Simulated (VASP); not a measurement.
# W8Se15 (a cell with a defect) in VASP: single point with PBE

Aim: the single point of W8Se15 (a cell with a defect) with PBE.

All numbers are computed with VASP 6.6.1; they aren't measurements. Logs are shortened: lines on timing, memory, paths and dates and some standing lists are left out, and cuts for length are marked.

### 1 The cell of the first run

The cell holds a defect, 23 atoms: a = 6.658 Å, b = 6.658 Å, c = 13.124 Å, α = 90.00°, β = 90.00°, γ = 60.00°.

### 2 Single point, PBE

Contents of INCAR:

```
SYSTEM = W8Se15
ALGO = Normal
EDIFF = 1E-6
ENCUT = 520
GGA = PE
ISIF = 2
ISMEAR = 0
LASPH = .TRUE.
LCHARG = .FALSE.
LREAL = Auto
LWAVE = .FALSE.
NBANDS = 118
NELM = 80
PREC = Accurate
SIGMA = 0.1
```

Contents of KPOINTS:

```
k-points
0
G
  3 3 1
  0 0 0
```

Contents of POSCAR:

```
W8Se15
1.0
    3.3290397200      5.7660659400      0.0000000000
   -3.3290397200      5.7660659400      0.0000000000
    0.0000000000      0.0000000000     13.1239100000
W Se
8 15
Direct
    0.1416193516      0.1786345302      0.2498973248
    0.3331816337      0.3329019734      0.7497189481
    0.2489583166      0.6242353049      0.2498971724
    0.3332163768      0.8327045596      0.7497191005
    0.6441052771      0.2432380265      0.2498987725
    0.8328355468      0.3330262505      0.7497226055
    0.6433159521      0.6121027468      0.2498985440
    0.8330090869      0.8328483799      0.7497169670
    0.1666196765      0.1660771778      0.6228255908
    0.3290779972      0.3206452351      0.1156942558
    0.1666310357      0.1660717152      0.8766124577
    0.3290751838      0.3206475282      0.3841025274
    0.1660225838      0.6663999119      0.6223788490
    0.3280662611      0.8490834751      0.1157892732
    0.1660158064      0.6664030472      0.8770585900
    0.3280639788      0.8490841966      0.3840072814
    0.6665535729      0.1657794337      0.6224742474
    0.8462179301      0.3267053542      0.1044927160
    0.6665514187      0.1657673668      0.8769643346
    0.8462200623      0.3267047829      0.3953064293
    0.6665073065      0.6664973937      0.6224343203
    0.6665052661      0.6665115742      0.8770043379
    0.8369705067      0.8308957820      0.2498874954
```

Potentials or basis: VASP PAW PBE potentials, release 64 (W_sv, Se).

Started as:

```bash
cat potpaw_PBE.64/W_sv/POTCAR potpaw_PBE.64/Se/POTCAR > POTCAR
mpirun -np 1 vasp_std > vasp.out
```

OUTCAR:

```text
SYSTEM = W8Se15
   EDIFF = 1E-6
   ENCUT = 520
   GGA = PE
   ISIF = 2
   ISMEAR = 0
   LASPH = .TRUE.
   LREAL = Auto
   NELM = 80
   PREC = Accurate

 ion  position               nearest neighbor table
   1  0.142  0.179  0.250-  18 2.56  20 2.56  14 2.59  16 2.59  10 2.59  12 2.60   5 3.12   7 3.12
                             3 3.38   3 3.39
   2  0.333  0.333  0.750-  11 2.54   9 2.54  19 2.55  17 2.55  13 2.55  15 2.55   6 3.33   4 3.33
                             8 3.33   8 3.33   4 3.33   6 3.33
   3  0.249  0.624  0.250-  23 2.38  10 2.53  12 2.53  14 2.53  16 2.53   5 2.59   7 2.59   1 3.38
                             1 3.39
   4  0.333  0.833  0.750-  11 2.54   9 2.54  22 2.55  21 2.55  13 2.55  15 2.55   6 3.33   2 3.33
                             8 3.33   8 3.33   2 3.33   6 3.33
   5  0.644  0.243  0.250-  23 2.38   7 2.45  18 2.55  20 2.55   3 2.59  10 2.59  12 2.59   1 3.12

   6  0.833  0.333  0.750-  11 2.55   9 2.55  17 2.55  19 2.55  21 2.55  22 2.55   4 3.33   2 3.33
                             8 3.33   8 3.33   2 3.33   4 3.33
   7  0.643  0.612  0.250-  23 2.38   5 2.45  18 2.55  20 2.55  14 2.58  16 2.58   3 2.59   1 3.12

   8  0.833  0.833  0.750-  19 2.54  22 2.54  17 2.54  21 2.54  13 2.55  15 2.55   4 3.33   6 3.33
                             2 3.33   2 3.33   6 3.33   4 3.33
   9  0.167  0.166  0.623-   4 2.54   2 2.54   6 2.55
  10  0.329  0.321  0.116-   3 2.53   5 2.59   1 2.59
  11  0.167  0.166  0.877-   4 2.54   2 2.54   6 2.55
  12  0.329  0.321  0.384-   3 2.53   5 2.59   1 2.60
  13  0.166  0.666  0.622-   8 2.55   2 2.55   4 2.55
  14  0.328  0.849  0.116-   3 2.53   7 2.58   1 2.59
  15  0.166  0.666  0.877-   8 2.55   2 2.55   4 2.55
  16  0.328  0.849  0.384-   3 2.53   7 2.58   1 2.59
  17  0.667  0.166  0.622-   8 2.54   2 2.55   6 2.55
  18  0.846  0.327  0.104-   5 2.55   7 2.55   1 2.56
  19  0.667  0.166  0.877-   8 2.54   2 2.55   6 2.55
  20  0.846  0.327  0.395-   5 2.55   7 2.55   1 2.56
  21  0.667  0.666  0.622-   8 2.54   4 2.55   6 2.55
  22  0.667  0.667  0.877-   8 2.54   4 2.55   6 2.55
  23  0.837  0.831  0.250-   3 2.38   5 2.38   7 2.38

  LATTYP: Found a hexagonal cell.
 ALAT       =     6.6580794439
 C/A-ratio  =     1.9711254740

  Lattice vectors:

 A1 = (   3.3290397200,  -5.7660659400,   0.0000000000)
 A2 = (   3.3290397200,   5.7660659400,   0.0000000000)
 A3 = (   0.0000000000,   0.0000000000,  13.1239100000)

Analysis of symmetry for initial positions (statically):
=====================================================================
 Subroutine PRICEL returns:
 Original cell was already a primitive cell.

 Routine SETGRP: Setting up the symmetry group for a
 hexagonal supercell.

 Subroutine GETGRP returns: Found  1 space group operations
 (whereof  1 operations were pure point group operations)
 out of a pool of 24 trial point group operations.

The static configuration has the point symmetry C_1 .

Analysis of symmetry for dynamics (positions and initial velocities):
=====================================================================
 Subroutine PRICEL returns:
 Original cell was already a primitive cell.

 Routine SETGRP: Setting up the symmetry group for a
 hexagonal supercell.

 Subroutine GETGRP returns: Found  1 space group operations
 (whereof  1 operations were pure point group operations)
 out of a pool of 24 trial point group operations.

The dynamic configuration has the point symmetry C_1 .

 Subroutine INISYM returns: Found  1 space group operations
 (whereof  1 operations are pure point group operations),
 and found     1 'primitive' translations

----------------------------------------------------------------------------------------

                                     Primitive cell

  volume of cell :     503.8390

  direct lattice vectors                    reciprocal lattice vectors
     3.329039720  5.766065940  0.000000000     0.150193462  0.086714236  0.000000000
    -3.329039720  5.766065940  0.000000000    -0.150193462  0.086714236  0.000000000
     0.000000000  0.000000000 13.123910000     0.000000000  0.000000000  0.076196804

  length of vectors
     6.658079444  6.658079444 13.123910000     0.173428471  0.173428471  0.076196804

  position of ions in fractional coordinates (direct lattice)
     0.141619352  0.178634530  0.249897325
     0.333181634  0.332901973  0.749718948
     0.248958317  0.624235305  0.249897172
     0.333216377  0.832704560  0.749719101
     0.644105277  0.243238027  0.249898773
     0.832835547  0.333026250  0.749722605
[... 15 lines left out ...]
     0.666505266  0.666511574  0.877004338
     0.836970507  0.830895782  0.249887495

  ion indices of the primitive-cell ions
   primitive index   ion index
                 1           1
                 2           2
                 3           3
                 4           4
                 5           5
                 6           6
[... 15 lines left out ...]
                22          22
                23          23

----------------------------------------------------------------------------------------

 KPOINTS: k-points

Automatic generation of k-mesh.
 Grid dimensions read from file:
 generate k-points for:    3    3    1

 Generating k-lattice:

  Cartesian coordinates                     Fractional coordinates (reciprocal lattice)
     0.050064487  0.028904745  0.000000000     0.333333333  0.000000000  0.000000000
    -0.050064487  0.028904745  0.000000000     0.000000000  0.333333333  0.000000000
     0.000000000  0.000000000  0.076196804     0.000000000  0.000000000  1.000000000

  Length of vectors
     0.057809490  0.057809490  0.076196804

  Shift w.r.t. Gamma in fractional coordinates (k-lattice)
     0.000000000  0.000000000  0.000000000

 Subroutine IBZKPT returns following result:
 ===========================================

 Found      5 irreducible k-points:

 Following reciprocal coordinates:
            Coordinates               Weight
  0.000000  0.000000  0.000000      1.000000
  0.333333  0.000000  0.000000      2.000000
  0.333333  0.333333  0.000000      2.000000
  0.000000  0.333333  0.000000      2.000000
 -0.333333  0.333333  0.000000      2.000000
   k-points           NKPTS =      5   k-points in BZ     NKDIM =      5   number of bands    NBANDS=    118
   number of dos      NEDOS =    301   number of ions     NIONS =     23
   total plane-waves  NPLWV = 245000
   dimension x,y,z NGX =    50 NGY =   50 NGZ =   98
   dimension x,y,z NGXF=   100 NGYF=  100 NGZF=  196
   ions per type =               8  15
   NGX,Y,Z   is equivalent  to a cutoff of  12.48, 12.48, 12.41 a.u.
   NGXF,Y,Z  is equivalent  to a cutoff of  24.97, 24.97, 24.83 a.u.
 SYSTEM =  W8Se15
   PREC   = accura    normal or accurate (medium, high low for compatibility)
   ISTART =      0    job   : 0-new  1-cont  2-samecut
   ICHARG =      2    charge: 1-file 2-atom 10-const
   ISPIN  =      1    spin polarized calculation?
   LNONCOLLINEAR =      F non collinear calculations
   LSORBIT =      F    spin-orbit coupling
   LASPH  =      T    aspherical Exc in radial PAW
   ENCUT  =  520.0 eV  38.22 Ry    6.18 a.u.  12.38 12.38 24.40*2*pi/ulx,y,z
   NELM   =     80;   NELMIN=  2; NELMDL= -5     # of ELM steps
   EDIFF  = 0.1E-05   stopping-criterion for ELM
   LREAL  =      T    real-space projection
   EDIFFG = 0.1E-04   stopping-criterion for IOM
   NSW    =      0    number of steps for IOM
   IBRION =     -1    ionic relax: 0-MD 1-quasi-New 2-CG
   NFREE  =      0    steps in history (QN), initial steepest desc. (CG)
   ISIF   =      2    stress and relaxation
   ISYM   =      2    0-nonsym 1-usesym 2-fastsym
   POTIM  = 0.5000    time-step for ionic-motion
   TEBEG  =    0.0;   TEEND  =   0.0 temperature during run
   PSTRESS=    0.0 pullay stress
   NELECT =     202.0000    total number of electrons
   NUPDOWN=      -1.0000    fix difference up-down
   EMIN   =  10.00;   EMAX   =-10.00  energy-range for DOS
   EFERMI =   0.00;   METHOD = LEGACY
   ISMEAR =     0;   SIGMA  =   0.10  broadening in eV -4-tet -1-fermi 0-gaus
   EFERMI_NEDOS =   21; number of points for ismear=-14 and -15
   IALGO  =     38    algorithm
   IMIX   =      4    mixing-type and parameters
     AMIX     =   0.40;   BMIX     =  1.00
     AMIX_MAG =   1.60;   BMIX_MAG =  1.00
  volume/ion in A,a.u.               =      21.91       147.83
  Fermi-wavevector in a.u.,A,eV,Ry     =   1.207150  2.281183 19.826571  1.457212
  Thomas-Fermi vector in A             =   2.342797
   LORBIT       =      0    0 simple, 1 ext, 2 COOP (PROOUT), +10 PAW based schemes
   GGA     = PE    functional components
   LHFCALC =     F    Hartree Fock is set to
   AEXX    =    0.0000 exact exchange contribution
   IVDW    =     0    specifies the selected vdW correction
   LEPSILON=     F    determine dielectric tensor
   LRPA    =     F    only Hartree local field effects (RPA)
 non-spin polarized calculation
 Gauss-broadening in eV      SIGMA  =   0.10
  energy-cutoff  :      520.00
  volume of cell :      503.84
 maximum number of plane-waves:     13609
 NGX is ok and might be reduce to    50
   NGX = 25   NGY = 25   NGZ = 49

 number of electron     201.9999980 magnetization

 Free energy of the ion-electron system (eV)
  ---------------------------------------------------
  ext. energy  EPLUGINS =         0.00000000
  ---------------------------------------------------
  free energy    TOTEN  =      -163.54088803 eV

  energy without entropy =     -163.52483235  energy(sigma->0) =     -163.53286019

 E-fermi :   5.6358     XC(G=0): -10.2522

 val. band max:        5.6341036609   @ k =  -0.3333   0.3333   0.0000
 cond. band min:       5.7869460242   @ k =   0.3333   0.0000   0.0000
 fundamental gap:      0.1528423634
 Fermi energy:         5.6358412154

 k-point     1 :       0.0000    0.0000    0.0000
  band No.  band energies     occupation
      1     -69.1894      2.00000
      2     -68.9356      2.00000
      3     -68.9176      2.00000
      4     -68.9125      2.00000
      5     -68.9112      2.00000
      6     -68.7901      2.00000
[... 105 lines left out ...]
    112       7.8032      0.00000
    113       7.8371      0.00000
[... 462 lines left out ...]
    112       7.5188      0.00000
    113       7.6028      0.00000
 [bands above 113 left out]

------------------------ aborting loop because EDIFF is reached ----------------------------------------

  FORCE on cell =-STRESS in cart. coord.  units (eV):
  Direction    XX          YY          ZZ          XY          YZ          ZX
  --------------------------------------------------------------------------------------
  -------------------------------------------------------------------------------------
  Total       17.0249571     19.2880281     10.0529889     -2.0425414      0.0017974      0.0016181
  in kB       54.1383216     61.3347491     31.9678894     -6.4951565      0.0057158      0.0051455
  external PRESSURE =      49.1469867 kB  Pullay stress =       0.0000000 kB

 VOLUME and BASIS-vectors are now :
 -----------------------------------------------------------------------------
  energy-cutoff  :      520.00
  volume of cell :      503.84
      direct lattice vectors                 reciprocal lattice vectors
     3.329039720  5.766065940  0.000000000     0.150193462  0.086714236  0.000000000
    -3.329039720  5.766065940  0.000000000    -0.150193462  0.086714236  0.000000000
     0.000000000  0.000000000 13.123910000     0.000000000  0.000000000  0.076196804

 POSITION                                       TOTAL-FORCE (eV/Angst)
 -----------------------------------------------------------------------------------
     -0.12322      1.84660      3.27963         0.001763      0.009817      0.001367
      0.00093      3.84068      9.83924        -0.006814      0.004284     -0.000968
     -1.24931      5.03489      3.27963        -0.042105     -0.009502      0.000775
     -1.66282      6.72278      9.83925        -0.000613     -0.010896     -0.000482
      1.33450      5.11648      3.27965         0.032602     -0.053878      0.000660
      1.66388      6.72244      9.83929        -0.002416     -0.003227     -0.000584
[... 15 lines left out ...]
     -0.00002      7.68626     11.50973        -0.004655      0.001200      0.040608
      0.02022      9.61703      3.27950         0.004902      0.000091      0.003028
 -----------------------------------------------------------------------------------
    total drift:                                0.022990     -0.019617     -0.021518

  FREE ENERGIE OF THE ION-ELECTRON SYSTEM (eV)
  ---------------------------------------------------
  free  energy   TOTEN  =      -163.5408880298 eV

  energy  without entropy=     -163.5248323537  energy(sigma->0) =     -163.53286019
```

Wall time 6.5 min (1 thread of Intel Xeon 6975P-C (Granite Rapids), shared host); peak memory 0.6 GiB.

Results:

```yaml
Free_energy: -163.5409 eV
Pressure: 4.9 GPa
Largest_force: 0.069 eV/Å
Band_gap_on_the_k_mesh: zero (band 101 reaches 6.09 eV, above the bottom of band 102 at 5.63 eV)
```

Forces on the atoms (eV/Å):
```
W    0.002  0.010  0.001
W   -0.007  0.004 -0.001
W   -0.042 -0.010  0.001
W   -0.001 -0.011  0.000
W    0.033 -0.054  0.001
W   -0.002 -0.003 -0.001
W   -0.018  0.066  0.001
W    0.007  0.007  0.000
Se   0.003  0.001 -0.035
Se   0.004 -0.009 -0.040
Se   0.004  0.003  0.036
Se   0.005 -0.009  0.041
Se  -0.002 -0.010 -0.050
Se  -0.002  0.006 -0.040
Se   0.002 -0.004  0.047
Se  -0.003  0.006  0.040
Se   0.004 -0.014 -0.042
Se   0.009  0.009 -0.053
Se   0.001 -0.008  0.039
Se   0.010  0.011  0.049
Se  -0.005  0.007 -0.038
Se  -0.005  0.001  0.041
Se   0.005  0.000  0.003
```

Stress tensor (GPa, compression positive):
```
 5.41 -0.65  0.00
-0.65  6.13  0.00
 0.00  0.00  3.20
```

Caveat: the k points lie up to 0.48 Å⁻¹ apart; spin-orbit coupling is left out, which moves the levels of the heavy elements.
